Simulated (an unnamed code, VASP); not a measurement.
# CsBr in two plane-wave programs

Aim: how closely do two programs agree when they are given the same cell, functional and k mesh? The cell comes out of the VASP series on this material, whose earlier steps may have relaxed, scaled or displaced it; both programs get it as it stands.

Method: plane waves, with VASP 6.6.1 beside it; relaxation of cell and atoms at PBEsol and relaxation of cell and atoms at PBEsol with D3(BJ), in the unnamed code.

## (1) Starting point

Symmetry: Pm-3m, No. 221, cubic system. Conventional cell: a = 4.247 Å, b = 4.247 Å, c = 4.247 Å, α = 90.00°, β = 90.00°, γ = 90.00°. Cs has 8 Br at 3.68 Å nearest. Br has 8 Cs at 3.68 Å nearest. Farther neighbours and most contacts between anions are not listed.

Structure file:

```
Cs Br
1.0
     4.24720    0.00000    0.00000
     0.00000    4.24720    0.00000
     0.00000    0.00000    4.24720
Cs Br
1 1
Cartesian
  0.0000 0.0000 0.0000
  2.1236 2.1236 2.1236
```

## (2) VASP: relaxation of cell and atoms, PBEsol

The relaxed volume is the usual yardstick between codes: its relative difference is about their pressure difference at one cell divided by the bulk modulus.

Lines of VASP's logs that name or quote its potential files are left out.

The input, INCAR:

```
SYSTEM = CsBr
PREC = Accurate
ENCUT = 450
EDIFF = 1E-06
NELM = 100
ISMEAR = 0
SIGMA = 0.03
LREAL = .FALSE.
ALGO = Normal
GGA = PS
NBANDS = 14
LORBIT = 11
LWAVE = .FALSE.
LCHARG = .FALSE.
KPAR = 4
IBRION = 2
NSW = 50
ISIF = 3
EDIFFG = -0.006
```

The input, POSCAR:

```
CsBr
1.0
    4.2472002374      0.0000000000      0.0000000000
    0.0000000000      4.2472002374      0.0000000000
    0.0000000000      0.0000000000      4.2472002374
Cs Br
1 1
Direct
    0.0000000000      0.0000000000      0.0000000000
    0.5000000000      0.5000000000      0.5000000000
```

The input, KPOINTS:

```
Automatic mesh
0
Gamma
6 6 6
0 0 0
```

The projector-augmented-wave data sets are Cs_sv and Br (PBE family, release 64).

Command:

```console
$ mpirun -np 4 vasp_std
```

Numbers of over 12 decimals in the logs are rounded to 6 here.

The log of the run:

```text
[banner, memory and clock lines left out]
running    4 mpi-ranks, on    1 nodes
 distrk:  each k-point on    1 cores,    4 groups
 distr:  one band on    1 cores,    1 groups

 POSCAR found type information on POSCAR CsBr
 POSCAR found :  2 types and       2 ions
|                                                                             |
|               ----> ADVICE to this user running VASP <----                  |
|                                                                             |
|     You enforced a specific xc type in the INCAR file but a different       |
|     [... a line on the potential file left out ...]
|     I HOPE YOU KNOW WHAT YOU ARE DOING!                                     |
|                                                                             |

 LDA part: xc-table for (Slater+PW92), standard interpolation
 POSCAR, INCAR and KPOINTS ok, starting setup
 FFT: planning ... GRIDC
 FFT: planning ... GRID_SOFT
 FFT: planning ... GRID
 WAVECAR not read
 entering main loop
       N       E                     dE             d eps       ncg     rms          rms(c)
DAV:   1     0.868186292256E+02    0.86819E+02   -0.60098E+03   560   0.862E+02
DAV:   2    -0.134661178275E+00   -0.86953E+02   -0.79474E+02   828   0.155E+02
DAV:   3    -0.653502253766E+01   -0.64004E+01   -0.63803E+01   722   0.483E+01
DAV:   4    -0.658726003162E+01   -0.52237E-01   -0.52232E-01   668   0.518E+00
DAV:   5    -0.658753950044E+01   -0.27947E-03   -0.27947E-03   704   0.390E-01    0.171E+00
DAV:   6    -0.638091648219E+01    0.20662E+00   -0.19498E-01   662   0.252E+00    0.931E-01
DAV:   7    -0.634617872155E+01    0.34738E-01   -0.10606E-01   680   0.178E+00    0.527E-01
DAV:   8    -0.634722050778E+01   -0.10418E-02   -0.10956E-02   626   0.635E-01    0.924E-02
DAV:   9    -0.634710220038E+01    0.11831E-03   -0.12382E-03   698   0.204E-01    0.543E-02
DAV:  10    -0.634713416254E+01   -0.31962E-04   -0.13359E-04   656   0.788E-02    0.140E-02
DAV:  11    -0.634713764035E+01   -0.34778E-05   -0.30035E-05   656   0.322E-02    0.717E-03
DAV:  12    -0.634713643969E+01    0.12007E-05   -0.47062E-06   674   0.135E-02    0.166E-03
DAV:  13    -0.634713652105E+01   -0.81361E-07   -0.34531E-07   328   0.367E-03
   1 F= -.63471365E+01 E0= -.63471365E+01  d E =-.634714E+01
 curvature:   0.00 expect dE= 0.000E+00 dE for cont linesearch  0.000E+00
 trial: gam= 0.00000 g(F)=  0.000E+00 g(S)=  0.481E-06 ort = 0.000E+00 (trialstep = 0.100E+01)
 search vector abs. value=  0.481E-06
 reached required accuracy - stopping structural energy minimisation
```

Hardware: 4 MPI ranks of Intel Xeon 6975P-C (Granite Rapids), shared host.

From OUTCAR (step 2):

```text
ion  position               nearest neighbor table
   1  0.000  0.000  0.000-
   2  0.500  0.500  0.500-

  LATTYP: Found a simple cubic cell.
 ALAT       =     4.2472002374

 Subroutine GETGRP returns: Found 48 space group operations
 (whereof 48 operations were pure point group operations)

The static configuration has the point symmetry O_h .

 Found     20 irreducible k-points:

   k-points           NKPTS =     20   k-points in BZ     NKDIM =     20   number of bands    NBANDS=     14

   dimension x,y,z NGX =    30 NGY =   30 NGZ =   30
   dimension x,y,z NGXF=    60 NGYF=   60 NGZF=   60

   ENCUT  =  450.0 eV  33.07 Ry    5.75 a.u.   7.35  7.35  7.35*2*pi/ulx,y,z

   NELECT =      16.0000    total number of electrons

 k-points in reciprocal lattice and weights: Automatic mesh
   0.00000000  0.00000000  0.00000000       0.005
   0.16666667  0.00000000  0.00000000       0.028
   0.33333333  0.00000000  0.00000000       0.028
   0.50000000  0.00000000  0.00000000       0.014
   0.16666667  0.16666667  0.00000000       0.056
   0.33333333  0.16666667  0.00000000       0.111
   0.50000000  0.16666667  0.00000000       0.056
   0.33333333  0.33333333  0.00000000       0.056
   0.50000000  0.33333333  0.00000000       0.056
[...]
0.50000000  0.50000000  0.33333333       0.028
   0.50000000  0.50000000  0.50000000       0.005

 average (electrostatic) potential at core
       1 -49.3442       2 -63.4265

 E-fermi :  -0.0906

 k-point     1 :       0.0000    0.0000    0.0000
  band No.  band energies     occupation
    ...
      4      -6.5532      2.00000
      5      -6.5532      2.00000
      6      -0.2666      2.00000
      7      -0.2666      2.00000
      8      -0.2666      2.00000
      9       4.1573      0.00000
     10       4.4922      0.00000
     11       4.4922      0.00000
     12       8.9163      0.00000
     13       8.9163      0.00000
    ...

 k-point     2 :       0.1667    0.0000    0.0000
  band No.  band energies     occupation
    ...
      4      -6.5234      2.00000
      5      -6.5234      2.00000
      6      -0.7170      2.00000
      7      -0.3257      2.00000
      8      -0.3257      2.00000
      9       4.6776      0.00000
     10       4.8461      0.00000
     11       5.1375      0.00000
     12       8.7567      0.00000
     13       8.7567      0.00000
    ...

 k-point     3 :       0.3333    0.0000    0.0000
  band No.  band energies     occupation
    ...
      4      -6.4619      2.00000
      5      -6.4619      2.00000
      6      -1.4120      2.00000
      7      -0.4480      2.00000
      8      -0.4480      2.00000
      9       5.1730      0.00000
     10       6.2356      0.00000
     11       6.5951      0.00000
     12       8.6373      0.00000
     13       8.6373      0.00000
    ...

  Total       -0.0025781     -0.0025781     -0.0025781     -0.0000000     -0.0000000      0.0000000
  in kB       -0.0539140     -0.0539140     -0.0539140     -0.0000000     -0.0000000      0.0000000
  external PRESSURE =      -0.0539140 kB  Pullay stress =       0.0000000 kB

  energy-cutoff  :      450.00
  volume of cell :       76.61
      direct lattice vectors                 reciprocal lattice vectors
     4.247200237  0.000000000  0.000000000     0.235449224  0.000000000  0.000000000
     0.000000000  4.247200237  0.000000000     0.000000000  0.235449224  0.000000000
     0.000000000  0.000000000  4.247200237     0.000000000  0.000000000  0.235449224

 POSITION                                       TOTAL-FORCE (eV/Angst)
 -----------------------------------------------------------------------------------
      0.00000      0.00000      0.00000         0.000000      0.000000      0.000000
      2.12360      2.12360      2.12360         0.000000      0.000000      0.000000
 -----------------------------------------------------------------------------------
    total drift:                                0.000000      0.000000     -0.000000

  FREE ENERGIE OF THE ION-ELECTRON SYSTEM (eV)
  ---------------------------------------------------
  free  energy   TOTEN  =        -6.3471365210 eV

  energy  without entropy=       -6.3471365210  energy(sigma->0) =       -6.34713652

 reached required accuracy - stopping structural energy minimisation

 total charge
# of ion       s       p       d       tot
------------------------------------------
    1        1.849   4.688   0.034   6.572
    2        1.595   3.264   0.002   4.861
--------------------------------------------------
tot          3.444   7.953   0.037  11.433

[... 3 further parts left out ...]
```

CONTCAR:

```
CsBr
   1.00000000000000
     4.2472002374000004    0.0000000000000000    0.0000000000000000
     0.0000000000000000    4.2472002374000004    0.0000000000000000
     0.0000000000000000    0.0000000000000000    4.2472002374000004
  Cs              Br
     1     1
Direct
     0.0000000000000000    0.0000000000000000    0.0000000000000000
     0.5000000000000000    0.5000000000000000    0.5000000000000000
```

## (3) the unnamed code: relaxation of cell and atoms, PBEsol

The unnamed code runs on its default PAW (the set named soft_2) files.

The same cell, functional, mesh and smearing now go to the unnamed code, which takes its cutoff from its data sets.

The input, input.yaml:

```yaml
crystal:
  lattice:
    - [4.2472002374, 0.0, 0.0]
    - [0.0, 4.2472002374, 0.0]
    - [0.0, 0.0, 4.2472002374]
  atoms:
    - { symbol: Cs, position: [0.0, 0.0, 0.0] }
    - { symbol: Br, position: [0.5, 0.5, 0.5] }
hamiltonian:
  xc: pbesol
  pseudopotentials: { kind: paw }
kpoints:
  mp_grid: { grid: [6, 6, 6] }
scf:
  occupations: { method: gaussian, width: 0.03 }
relax:
  f_tol: 0.01
  max_steps: 60
  cell: { stress_tol: 0.05 }
output:
  forces: true
  stress: true
```

Command:

```console
$ dft run input.yaml --threads 4 --pin off --max-ram 9216MiB --backend cpu --events-out ev --progress --plain --runs-dir out
```

The log of the run:

```text
Engine: dft, aarch64-unknown-linux-gnu
Pseudopotentials: kind: paw
Pseudopotential: Cs, paw, valence charge 9, recommended cutoff 420 eV (normal), Cs.paw
Pseudopotential: Br, paw, valence charge 7, recommended cutoff 420 eV (normal), Br.paw
Functional definition: PBEsol
  exchange = pbesol_x
  correlation = pbesol_c
Crystal: 2 atoms, lattice volume = 76.614 Å³
Basis set: ecut = 420 eV, 1503 PW (Γ), exchange–correlation on 60×60×60 points (8 copies of the dense FFT grid, shifted against one another)
Bands: 12, of which v1, the nominal top of the filled ones, is band 8 counted from 1 (7 counted from 0)
Symmetry: 48 space group operations
Space group: Pm-3m (ITA 221), of the structure as read, at distance tolerance 4.2e-5 Å
k-points: 20 of 216
Non-local potential: Cs, projectors of the file, l = 0: 3, l = 1: 2, l = 2: 2, l = 3: 2
Non-local potential: Br, projectors of the file, l = 0: 2, l = 1: 2, l = 2: 2
PAW form: soft (Blöchl's): semilocal exchange-correlation on the pseudo side does not see the compensation charge
PAW frozen core: Cs, regenerated for the run's functional, and the local potential with it (the file was generated under x = pbe(κ = 0.804, μ = 0.219515), c = pbe(β = 0.066725))
PAW frozen core: Br, regenerated for the run's functional, and the local potential with it (the file was generated under x = pbe(κ = 0.804, μ = 0.219515), c = pbe(β = 0.066725))
PAW one-centre angular grid: Cs, 194 points (default); XC on 64 Gauss nodes
PAW one-centre angular grid: Br, 110 points (default); XC on 64 Gauss nodes
Initial density: superposition of atomic densities (neutral atoms: chi_scale 0, normalization atom), corrected by the library's trained network
Initial wavefunctions: pseudopotential atomic-orbital guess
Functional: x = pbesol(κ = 0.804, μ = 0.123457), c = pbesol(β = 0.046)
SCF iter   1: F=—  HF=-8325.831075 eV  |F-HF|=—  |Δ(HF+E_count)|=         —  Δρ=1.87e-3  dr2=4.50e-3  ethr=1.77e-3  ⟨swp⟩=8.0  Hψ=1698  notcnv=0
preconditioner: auto → Resta (q_TF=auto, 2.101 Å⁻¹)  ε∞=2.8  [insulator: Δε(μ)=4.405 eV  Ē_g=11.684 eV  σ=0.030 eV  W_gap=1.00  n_scr=18 (ndim 8)  ℏωp=15.9 eV  f_vac=0.000  D(μ)=0.00/eV (n_scr^D=0)  ε∞_Penn≈2.8]
SCF iter   2: F=—  HF=-8325.830801 eV  |F-HF|=—  |Δ(HF+E_count)|=   2.74e-4  Δρ=9.83e-4  dr2=1.04e-3  ethr=2.81e-5  ⟨swp⟩=2.2  Hψ=577  notcnv=0
SCF iter   3: F=—  HF=-8325.831030 eV  |F-HF|=—  |Δ(HF+E_count)|=   2.29e-4  Δρ=2.13e-4  dr2=2.99e-5  ethr=6.48e-6  ⟨swp⟩=2.0  Hψ=340  notcnv=0
SCF iter   4: F=—  HF=-8325.831064 eV  |F-HF|=—  |Δ(HF+E_count)|=   3.40e-5  Δρ=3.64e-5  dr2=1.50e-6  ethr=1.87e-7  ⟨swp⟩=2.1  Hψ=393  notcnv=0
iter 5 did not close the SCF: its close was put off for the readings that it lacked (scf_convergence_deferred on its scf_iter line)
SCF iter   5: F=-8325.831064 eV  HF=-8325.831064 eV  |F-HF|=1.45e-8  |Δ(HF+E_count)|=   2.99e-7  Δρ=9.09e-6  dr2=7.71e-8  ethr=9.35e-9  ⟨swp⟩=2.0  Hψ=380  notcnv=0
SCF iter   6: F=-8325.831064 eV  HF=-8325.831064 eV  |F-HF|=6.46e-10  |Δ(HF+E_count)|=   1.55e-8  Δρ=1.11e-6  dr2=1.15e-9  ethr=4.82e-10  ⟨swp⟩=3.0  Hψ=1014  notcnv=0
SCF 1 converged in 6 iterations: F = -8325.831064 eV  dr2 = 1.15e-9
  greatest PAW one-centre occupation: 0.926 electrons in one spin orbital (limit 2), on the Cs atom at site 0 (counted from 0), in its partial waves of l = 0
relax step   1: F+E_penalty+E_count = -8325.83106430 eV  Δ(F+E_penalty+E_count) = +0.000e0 eV  max|allowed force component| = 5.916e-31 eV/Å  Δτ_max = 0.0000 Å  P = -0.056 GPa  Ω = 76.614 Å³  (6 SCF iters, dr2 threshold 1.00e-7 eV, accepted)
[...]
relax step   2: F+E_penalty+E_count = -8325.83109970 eV  Δ(F+E_penalty+E_count) = -3.540e-5 eV  max|allowed force component| = 3.040e-31 eV/Å  Δτ_max = 0.0000 Å  P = -0.033 GPa  Ω = 76.502 Å³  energy of the carried Pulay correction = +4.318e-6 eV  (4 SCF iters, dr2 threshold 7.77e-9 eV, accepted)
[...]
relax step   3: F+E_penalty+E_count = -8325.83109638 eV  Δ(F+E_penalty+E_count) = +3.325e-6 eV  max|allowed force component| = 2.383e-31 eV/Å  Δτ_max = 0.0000 Å  P = -0.033 GPa  Ω = 76.502 Å³  stress off target by 3.30e-2 GPa  SCF on the basis re-selected at this cell (its energy is not comparable with the rows above)  (5 SCF iters)
basis re-selected at this cell: Δ(F+E_penalty+E_count) = +3.325e-6 eV, ΔP = +0.000 GPa vs the last step (what re-selecting the basis moved, of the pressure what is left beyond the Pulay correction that the steps carried, after the strain that the cell walked since its last selection, with what the two solves' SCF thresholds leave and, on support functions, any second-order correction that the steps lacked; it is no m [...]
SCF converged after 5 iterations
Free energy (F): -8325.831096 eV
Harris-Foulkes:  -8325.831096 eV  (|F-HF|=0.00e0)
Internal energy: -8325.831096 eV  (E = F + TS)
E sigma→0 (E₀):  -8325.831096 eV
Fermi energy:    5.452010 eV
--- Per-component energies (eV) ---
  E_band       = -54.672506
  E_kinetic    = 276.945227
  E_local      = -403.584100  (includes V_loc(G=0)·N_el)
  E_nonlocal   = 101.677765
  E_hartree    = 117.655932
  E_xc         = -435.505582
  E_vxc        = -231.676195  (∫ρ·V_xc dr)
  E_paw        = -7186.309041  (= ΣΔE_a)
  E_vpaw       = -33.347055  (= ΣTr[D̂ρ^β])
  E_aug_tail   = -0.000001  (compensation charges beyond the density's cutoff)
  E_ewald      = -796.947727
  E_core_change = 0.236430  (= ΣΔE_core)
  E_smearing   = -0.000000  (= −TS)
  E_closure    = -0.000000  (closes the sum)
  Σ components = -8325.831096   (vs F -8325.831096, Δ=0.00e0)
--- Forces (eV/Å), atoms counted from 1 ---
  atom   1  Cs    -0.00000000    -0.00000000     0.00000000
  atom   2  Br    -0.00000000     0.00000000    -0.00000000
  max |Σ_I F_I| component: 4.44e-31 eV/Å
--- Stress (GPa, compression-positive) ---
       -0.032965       0.000000      -0.000000
        0.000000      -0.032965       0.000000
       -0.000000       0.000000      -0.032965
  P = ⅓ Tr σ = -0.0330 GPa (-0.330 kbar)
--- Relaxed structure (2 steps of the walk, 2 accepted, 1 SCFs on fresh bases) ---
  F+E_penalty+E_count = -8325.83109638 eV   max|allowed force component| = 2.383e-31 eV/Å   (the final SCF, on the basis selected at the relaxed cell)
  cell:  # Å, volume = 76.5018 Å³
    - [4.245126, 0, 0]
    - [0, 4.245126, 0.0]
    - [0, 0.0, 4.245126]
  atoms:
    - { symbol: Cs, position: [0, 0, 0] }
    - { symbol: Br, position: [0.5, 0.5, 0.5] }
```

Run time: 0.99 s. Hardware: 4 threads of Arm Neoverse V2, shared host; peak memory 0.35 GiB; 3.1 s of CPU time.

(Continued in part 2 of 2.)

[Lines on the potential files, build, host, timing and source positions are cut from VASP's logs without a mark.]

[Logs are printed without paths, hosts, clocks, repeated set-up lines and the standing remarks that a program may print on its own settings, such as how far it seeks lower states.]

[Hosts, paths, dates, database ids (printed as entryN), source tags and the programs' standing remarks are cut or masked in the printed files.]
